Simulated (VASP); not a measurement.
# AgI: the band gap up a ladder of functionals, part 4 of 6

Wanted: bands and gap of AgI from one functional after another. LASPH is on for some levels and off for others; the table marks which. The start is a cell from a database of measured crystal structures.

VASP 6.6.1, plane waves and PAW; the level of theory is named at each step.

Still holding for the runs below: Spin-orbit coupling is off here; with elements this heavy it splits and shifts levels by tenths of an eV or more.

So far, least gap on mesh and path (eV): step 2 (bands, level LDA, k 4×4×4) 1.07; step 3 (bands, level PBE, k 4×4×4) 1.34; step 4 (bands, level TB-mBJ, k 4×4×4) 2.72; step 5 (bands, level AM05, k 4×4×4) 1.32; step 7 (bands, level HSE06, k 4×4×4) 2.49.

The database entry behind the starting cell differs from later determinations by our own check (about 0.3 % short), so it need not match the best structure at ambient conditions.

## 8. Bands with HSEsol, k 4×4×4

This step: HSEsol; plane waves and PAW (Ag, I) (VASP 6.6.1).

HSEsol is the screened hybrid built on PBEsol.

INCAR

```
SYSTEM = AgI
PREC = Accurate
ENCUT = 400
EDIFF = 1E-06
NELM = 100
ISMEAR = 0
SIGMA = 0.02
LREAL = .FALSE.
ALGO = Normal
LHFCALC = .TRUE.
AEXX = 0.25
GGA = PS
HFSCREEN = 0.2
LASPH = .TRUE.
NBANDS = 15
PRECFOCK = Fast
LORBIT = 11
LWAVE = .FALSE.
LCHARG = .FALSE.
KPAR = 4
```

POSCAR

```
AgI
1.0
    0.0000000000      3.2365000000      3.2365000000
    3.2365000000      0.0000000000      3.2365000000
    3.2365000000      3.2365000000      0.0000000000
Ag I
1 1
Direct
    0.0000000000      0.0000000000      0.0000000000
    0.2500000000      0.2500000000      0.2500000000
```

KPOINTS

```
Automatic mesh
0
Gamma
4 4 4
0 0 0
```

KPOINTS_OPT

```
Line mode
6
Line-mode
Reciprocal
  0.00000000   0.00000000   0.00000000 GAMMA
  0.50000000   0.00000000   0.50000000 X

  0.50000000   0.00000000   0.50000000 X
  0.50000000   0.25000000   0.75000000 W

  0.50000000   0.25000000   0.75000000 W
  0.37500000   0.37500000   0.75000000 K

  0.37500000   0.37500000   0.75000000 K
  0.00000000   0.00000000   0.00000000 GAMMA

  0.00000000   0.00000000   0.00000000 GAMMA
  0.50000000   0.50000000   0.50000000 L

  0.50000000   0.50000000   0.50000000 L
  0.62500000   0.25000000   0.62500000 U

  0.62500000   0.25000000   0.62500000 U
  0.50000000   0.25000000   0.75000000 W

  0.50000000   0.25000000   0.75000000 W
  0.50000000   0.50000000   0.50000000 L

  0.50000000   0.50000000   0.50000000 L
  0.37500000   0.37500000   0.75000000 K

  0.62500000   0.25000000   0.62500000 U
  0.50000000   0.00000000   0.50000000 X
```

The projector-augmented-wave data sets are Ag and I (PBE family, release 64).

Started as:

```sh
mpirun -np 4 vasp_std
```

Numbers of over 12 decimals in the logs are rounded to 6 here.

Output:

```text
[banner, memory and clock lines left out]
running    4 mpi-ranks, on    1 nodes
[...]
[... a notice as in an earlier step ...]

 LDA part: xc-table for (Slater+PW92), standard interpolation
 found WAVECAR, reading the header
 POSCAR, INCAR and KPOINTS ok, starting setup
[...]
reading WAVECAR
 the WAVECAR file was read successfully
 initial charge from wavefunction
 entering main loop
       N       E                     dE             d eps       ncg     rms          rms(c)
DAV:   1    -0.619818186033E+01   -0.61982E+01   -0.37210E-01   240   0.717E+00    0.248E+00
DAV:   2    -0.620182377972E+01   -0.36419E-02   -0.70541E-02   282   0.285E+00    0.226E+00
DAV:   3    -0.620175425429E+01    0.69525E-04   -0.40591E-03   275   0.753E-01    0.141E+00
DAV:   4    -0.620168412930E+01    0.70125E-04   -0.42636E-04   268   0.135E-01    0.748E-01
DAV:   5    -0.620162813726E+01    0.55992E-04   -0.35346E-05   322   0.654E-02    0.424E-01
DAV:   6    -0.620161083106E+01    0.17306E-04   -0.95501E-06   299   0.256E-02    0.245E-01
DAV:   7    -0.620160557538E+01    0.52557E-05   -0.28008E-06   268   0.125E-02    0.143E-01
DAV:   8    -0.620160380513E+01    0.17703E-05   -0.72444E-07   177   0.659E-03    0.839E-02
DAV:   9    -0.620160337004E+01    0.43508E-06   -0.43491E-07   141   0.483E-03
   1 F= -.62016034E+01 E0= -.62016034E+01  d E =-.358621E-23
 Start KPOINTS_OPT (optional k-point list driver)
k-point batch [1-8\60]
       N       E                     dE             ncg
DAV:   1     0.577336799835E+03   -0.21745E+04      248
DAV:   2    -0.245493072775E+03   -0.82283E+03      261
DAV:   3    -0.286537312738E+03   -0.41044E+02      289
DAV:   4    -0.287252398105E+03   -0.71509E+00      381
DAV:   5    -0.287257681759E+03   -0.52837E-02      304
DAV:   6    -0.287257717890E+03   -0.36131E-04      352
DAV:   7    -0.287257718119E+03   -0.22915E-06      232
[...]
k-point batch [57-60\60]
       N       E                     dE             ncg
DAV:   1     0.224556767491E+04   -0.18515E+04      120
DAV:   2     0.184453682089E+04   -0.40103E+03      141
DAV:   3     0.182609432727E+04   -0.18442E+02      141
DAV:   4     0.182574107600E+04   -0.35325E+00      201
DAV:   5     0.182573822031E+04   -0.28557E-02      148
DAV:   6     0.182573819880E+04   -0.21510E-04      180
DAV:   7     0.182573819868E+04   -0.11904E-06      116
```

Run time: 8.9 min. Hardware: 4 MPI ranks of Intel Xeon Platinum 8488C (Sapphire Rapids), shared host; peak memory 1.1 GiB.

Parts of OUTCAR (step 8):

```text
 POSITION                                       TOTAL-FORCE (eV/Angst)
 -----------------------------------------------------------------------------------
      0.00000      0.00000      0.00000         0.000000      0.000000      0.000000
      1.61825      1.61825      1.61825        -0.000000     -0.000000     -0.000000
 -----------------------------------------------------------------------------------
    total drift:                               -0.000004     -0.000001     -0.000022

  FREE ENERGIE OF THE ION-ELECTRON SYSTEM (eV)
  ---------------------------------------------------
  free  energy   TOTEN  =        -6.2016033700 eV

  energy  without entropy=       -6.2016033700  energy(sigma->0) =       -6.20160337

[... 2 parts as in an earlier step ...]

[... 1 further part left out ...]
[key lines of the parts left out:]
E-fermi :   2.5429
```

The electronic bands at the labelled points (eV, zero at the valence-band top; v1 is the highest filled band, c1 the lowest empty one):

| point | v4 | v3 | v2 | v1 | c1 | c2 | c3 | c4 |
| --- | --- | --- | --- | --- | --- | --- | --- | --- |
| Γ | -3.81 | 0.00 | 0.00 | 0.00 | 2.34 | 6.84 | 6.84 | 6.84 |
| 0.40 of the way | -3.78 | -1.27 | -0.72 | -0.72 | 4.01 | 5.64 | 7.89 | 7.89 |
| X | -3.67 | -3.04 | -1.98 | -1.98 | 4.45 | 4.93 | 9.74 | 11.07 |
| 0.40 of the way | -3.61 | -3.17 | -2.10 | -1.95 | 4.84 | 5.24 | 9.19 | 9.67 |
| W | -3.47 | -3.38 | -2.33 | -1.90 | 6.08 | 6.14 | 7.52 | 8.03 |
| 0.40 of the way | -3.52 | -3.40 | -2.30 | -1.80 | 5.58 | 6.15 | 7.92 | 8.39 |
| K | -3.60 | -3.46 | -2.29 | -1.58 | 4.94 | 6.12 | 8.74 | 9.28 |
| 0.60 of the way | -3.79 | -1.67 | -0.88 | -0.28 | 3.96 | 6.39 | 7.32 | 7.33 |
| Γ | -3.81 | 0.00 | 0.00 | 0.00 | 2.34 | 6.84 | 6.84 | 6.84 |
| 0.60 of the way | -3.81 | -2.42 | -0.53 | -0.53 | 3.78 | 7.10 | 7.37 | 7.37 |
| L | -3.78 | -3.65 | -0.80 | -0.80 | 3.82 | 7.31 | 7.31 | 8.29 |
| 0.40 of the way | -3.77 | -3.59 | -1.36 | -0.99 | 4.51 | 6.65 | 7.77 | 8.33 |
| U | -3.60 | -3.46 | -2.29 | -1.58 | 4.94 | 6.12 | 8.74 | 9.28 |
| 0.40 of the way | -3.55 | -3.43 | -2.29 | -1.70 | 5.24 | 6.14 | 8.30 | 8.66 |
| W | -3.47 | -3.38 | -2.33 | -1.90 | 6.08 | 6.14 | 7.52 | 8.03 |
| 0.40 of the way | -3.69 | -3.47 | -1.96 | -1.39 | 5.37 | 6.27 | 7.53 | 8.97 |
| L | -3.78 | -3.65 | -0.80 | -0.80 | 3.82 | 7.31 | 7.31 | 8.29 |
| 0.40 of the way | -3.77 | -3.59 | -1.36 | -0.99 | 4.51 | 6.65 | 7.77 | 8.33 |
| K | -3.60 | -3.46 | -2.29 | -1.58 | 4.94 | 6.12 | 8.74 | 9.28 |
| jump to U | -3.60 | -3.46 | -2.29 | -1.58 | 4.94 | 6.12 | 8.74 | 9.28 |
| 0.40 of the way | -3.60 | -3.23 | -2.17 | -1.83 | 4.72 | 5.39 | 9.20 | 10.06 |
| X | -3.67 | -3.04 | -1.98 | -1.98 | 4.45 | 4.93 | 9.74 | 11.07 |

Of the projections kept (Ag, I), the largest for each band there; the rest of the weight can lie on other orbitals:

| point | v4 | v3 | v2 | v1 | c1 | c2 | c3 | c4 |
| --- | --- | --- | --- | --- | --- | --- | --- | --- |
| Γ | Ag 1.00 | I 0.59 | I 0.59 | I 0.59 | Ag 0.62 | Ag 0.64 | Ag 0.63 | Ag 0.63 |
| X | Ag 0.98 | Ag 0.81 | I 0.57 | I 0.57 | Ag 0.64 | Ag 0.70 | I 0.74 | Ag 0.51 |
| W | Ag 0.98 | Ag 0.81 | I 0.63 | Ag 0.60 | Ag 0.57 | I 0.61 | Ag 0.60 | I 0.63 |
| K | Ag 0.86 | Ag 0.87 | Ag 0.60 | I 0.56 | Ag 0.67 | Ag 0.50 | I 0.72 | I 0.58 |
| Γ | Ag 1.00 | I 0.59 | I 0.59 | I 0.59 | Ag 0.62 | Ag 0.63 | Ag 0.64 | Ag 0.63 |
| L | Ag 1.00 | Ag 0.98 | I 0.58 | I 0.58 | Ag 0.69 | Ag 0.58 | Ag 0.58 | I 0.77 |

The gap is 2.34 eV, direct at Γ. Against LDA that is +1.27 eV; this run took 15 times the core time, on fewer points of the path.

## 9. Bands with PBE0, k 4×4×4

This step: PBE0; plane waves and PAW (Ag, I) (VASP 6.6.1).

PBE0 keeps a quarter of exact exchange at all ranges; it tends to overshoot small gaps.

INCAR: that of step 8 with these lines changed.

```diff
@@ -11,4 +11,3 @@
 AEXX = 0.25
-GGA = PS
-HFSCREEN = 0.2
+GGA = PE
 LASPH = .TRUE.
@@ -16,2 +15,3 @@
 PRECFOCK = Fast
+HFRCUT = -1
 LORBIT = 11
```

POSCAR is that of step 8.

KPOINTS is that of step 8.

KPOINTS_OPT is that of step 8.

Started as:

```sh
mpirun -np 4 vasp_std
```

Output:

```text
[banner, memory and clock lines left out]
running    4 mpi-ranks, on    1 nodes
[...]
LDA part: xc-table for (Slater+PW92), standard interpolation
 found WAVECAR, reading the header
 POSCAR, INCAR and KPOINTS ok, starting setup
[...]
HFRCUT set to (new)   10.118498
 reading WAVECAR
 the WAVECAR file was read successfully
 initial charge from wavefunction
 entering main loop
       N       E                     dE             d eps       ncg     rms          rms(c)
DAV:   1    -0.622214702125E+01   -0.62221E+01   -0.49463E-01   240   0.845E+00    0.316E+00
DAV:   2    -0.622646795386E+01   -0.43209E-02   -0.87685E-02   275   0.341E+00    0.267E+00
DAV:   3    -0.622608858812E+01    0.37937E-03   -0.92543E-03   282   0.117E+00    0.166E+00
DAV:   4    -0.622612149828E+01   -0.32910E-04   -0.77867E-04   275   0.203E-01    0.892E-01
DAV:   5    -0.622602637515E+01    0.95123E-04   -0.49922E-05   286   0.104E-01    0.515E-01
DAV:   6    -0.622600352566E+01    0.22849E-04   -0.33159E-05   275   0.537E-02    0.299E-01
DAV:   7    -0.622599926828E+01    0.42574E-05   -0.80504E-06   316   0.210E-02    0.180E-01
DAV:   8    -0.622599876782E+01    0.50046E-06   -0.16740E-06   261   0.990E-03
   1 F= -.62259988E+01 E0= -.62259988E+01  d E =-.608804E-29
 Start KPOINTS_OPT (optional k-point list driver)
k-point batch [1-8\60]
       N       E                     dE             ncg
DAV:   1     0.567775967339E+03   -0.21841E+04      248
DAV:   2    -0.285321345039E+03   -0.85310E+03      247
DAV:   3    -0.326486043281E+03   -0.41165E+02      289
DAV:   4    -0.327210941667E+03   -0.72490E+00      381
DAV:   5    -0.327216392257E+03   -0.54506E-02      304
DAV:   6    -0.327216431789E+03   -0.39531E-04      352
DAV:   7    -0.327216432043E+03   -0.25464E-06      225
[...]
k-point batch [57-60\60]
       N       E                     dE             ncg
DAV:   1     0.223741874317E+04   -0.18596E+04      120
DAV:   2     0.182429671127E+04   -0.41312E+03      141
DAV:   3     0.180596547525E+04   -0.18331E+02      141
DAV:   4     0.180561016729E+04   -0.35531E+00      201
DAV:   5     0.180560725327E+04   -0.29140E-02      148
DAV:   6     0.180560722927E+04   -0.24003E-04      180
DAV:   7     0.180560722913E+04   -0.13731E-06      116
```

Run time: 8.2 min. Hardware: 4 MPI ranks; peak memory 0.77 GiB.

Parts of OUTCAR (step 9):

```text
 POSITION                                       TOTAL-FORCE (eV/Angst)
 -----------------------------------------------------------------------------------
      0.00000      0.00000      0.00000         0.000000     -0.000000      0.000000
      1.61825      1.61825      1.61825        -0.000000      0.000000     -0.000000
 -----------------------------------------------------------------------------------
    total drift:                               -0.000036     -0.000037     -0.000062

  FREE ENERGIE OF THE ION-ELECTRON SYSTEM (eV)
  ---------------------------------------------------
  free  energy   TOTEN  =        -6.2259987678 eV

  energy  without entropy=       -6.2259987678  energy(sigma->0) =       -6.22599877

[... 2 parts as in an earlier step ...]

[... 1 further part left out ...]
[key lines of the parts left out:]
E-fermi :   2.2990
```

The k-mesh is coarse for unscreened exact exchange, which converges slowly with it.

The electronic bands at the labelled points (eV, zero at the valence-band top; v1 is the highest filled band, c1 the lowest empty one):

| point | v4 | v3 | v2 | v1 | c1 | c2 | c3 | c4 |
| --- | --- | --- | --- | --- | --- | --- | --- | --- |
| Γ | -3.83 | 0.00 | 0.00 | 0.00 | 3.16 | 7.62 | 7.62 | 7.62 |
| 0.40 of the way | -3.80 | -1.25 | -0.72 | -0.72 | 4.80 | 6.43 | 8.67 | 8.67 |
| X | -3.69 | -3.05 | -1.99 | -1.99 | 5.25 | 5.71 | 10.58 | 11.88 |
| 0.40 of the way | -3.63 | -3.19 | -2.10 | -1.96 | 5.63 | 6.01 | 10.01 | 10.48 |
| W | -3.50 | -3.40 | -2.33 | -1.91 | 6.86 | 6.93 | 8.33 | 8.83 |
| 0.40 of the way | -3.54 | -3.41 | -2.31 | -1.80 | 6.36 | 6.93 | 8.72 | 9.19 |
| K | -3.61 | -3.48 | -2.30 | -1.59 | 5.73 | 6.91 | 9.55 | 10.07 |
| 0.60 of the way | -3.81 | -1.67 | -0.87 | -0.27 | 4.75 | 7.18 | 8.10 | 8.11 |
| Γ | -3.83 | 0.00 | 0.00 | 0.00 | 3.16 | 7.62 | 7.62 | 7.62 |
| 0.60 of the way | -3.83 | -2.42 | -0.53 | -0.53 | 4.59 | 7.91 | 8.15 | 8.15 |
| L | -3.80 | -3.68 | -0.80 | -0.80 | 4.62 | 8.09 | 8.09 | 9.12 |
| 0.40 of the way | -3.80 | -3.62 | -1.35 | -1.00 | 5.30 | 7.44 | 8.54 | 9.15 |
| U | -3.61 | -3.48 | -2.30 | -1.59 | 5.73 | 6.91 | 9.55 | 10.07 |
| 0.40 of the way | -3.57 | -3.44 | -2.30 | -1.70 | 6.03 | 6.93 | 9.10 | 9.47 |
| W | -3.50 | -3.40 | -2.33 | -1.91 | 6.86 | 6.93 | 8.33 | 8.83 |
| 0.40 of the way | -3.71 | -3.49 | -1.97 | -1.39 | 6.16 | 7.06 | 8.33 | 9.77 |
| L | -3.80 | -3.68 | -0.80 | -0.80 | 4.62 | 8.09 | 8.09 | 9.12 |
| 0.40 of the way | -3.80 | -3.62 | -1.35 | -1.00 | 5.30 | 7.44 | 8.54 | 9.15 |
| K | -3.61 | -3.48 | -2.30 | -1.59 | 5.73 | 6.91 | 9.55 | 10.07 |
| jump to U | -3.61 | -3.48 | -2.30 | -1.59 | 5.73 | 6.91 | 9.55 | 10.07 |
| 0.40 of the way | -3.62 | -3.24 | -2.18 | -1.83 | 5.52 | 6.18 | 10.02 | 10.85 |
| X | -3.69 | -3.05 | -1.99 | -1.99 | 5.25 | 5.71 | 10.58 | 11.88 |

Of the projections kept (Ag, I), the largest for each band there; the rest of the weight can lie on other orbitals:

| point | v4 | v3 | v2 | v1 | c1 | c2 | c3 | c4 |
| --- | --- | --- | --- | --- | --- | --- | --- | --- |
| Γ | Ag 1.00 | I 0.59 | I 0.59 | I 0.59 | Ag 0.62 | Ag 0.63 | Ag 0.63 | Ag 0.63 |
| X | Ag 0.98 | Ag 0.81 | I 0.58 | I 0.58 | Ag 0.64 | Ag 0.70 | I 0.73 | Ag 0.51 |
| W | Ag 0.98 | Ag 0.80 | I 0.63 | Ag 0.60 | Ag 0.57 | I 0.61 | Ag 0.60 | I 0.63 |
| K | Ag 0.87 | Ag 0.85 | Ag 0.59 | I 0.56 | Ag 0.67 | Ag 0.50 | I 0.71 | I 0.59 |
| Γ | Ag 1.00 | I 0.59 | I 0.59 | I 0.59 | Ag 0.62 | Ag 0.63 | Ag 0.63 | Ag 0.63 |
| L | Ag 1.00 | Ag 0.98 | I 0.59 | I 0.59 | Ag 0.69 | Ag 0.57 | Ag 0.57 | I 0.76 |

The gap is 3.16 eV, direct at Γ. Against LDA that is +2.09 eV; this run took 14 times the core time, on fewer points of the path.

(Part 4 of 6 ends here.)

[Lines on the potential files, build, host, timing and source positions are cut from VASP's logs without a mark.]

[Logs are printed without paths, hosts, clocks, repeated set-up lines and the standing remarks that a program may print on its own settings, such as how far it seeks lower states.]

[Hosts, paths, dates, database ids (printed as entryN), source tags and the programs' standing remarks are cut or masked in the printed files.]

[A measured line is paired with the nearest computed mode of its activity, which favours agreement.]

[In band tables of VASP the shares of atoms and orbitals are scaled to a sum of 1 inside the atoms' spheres.]
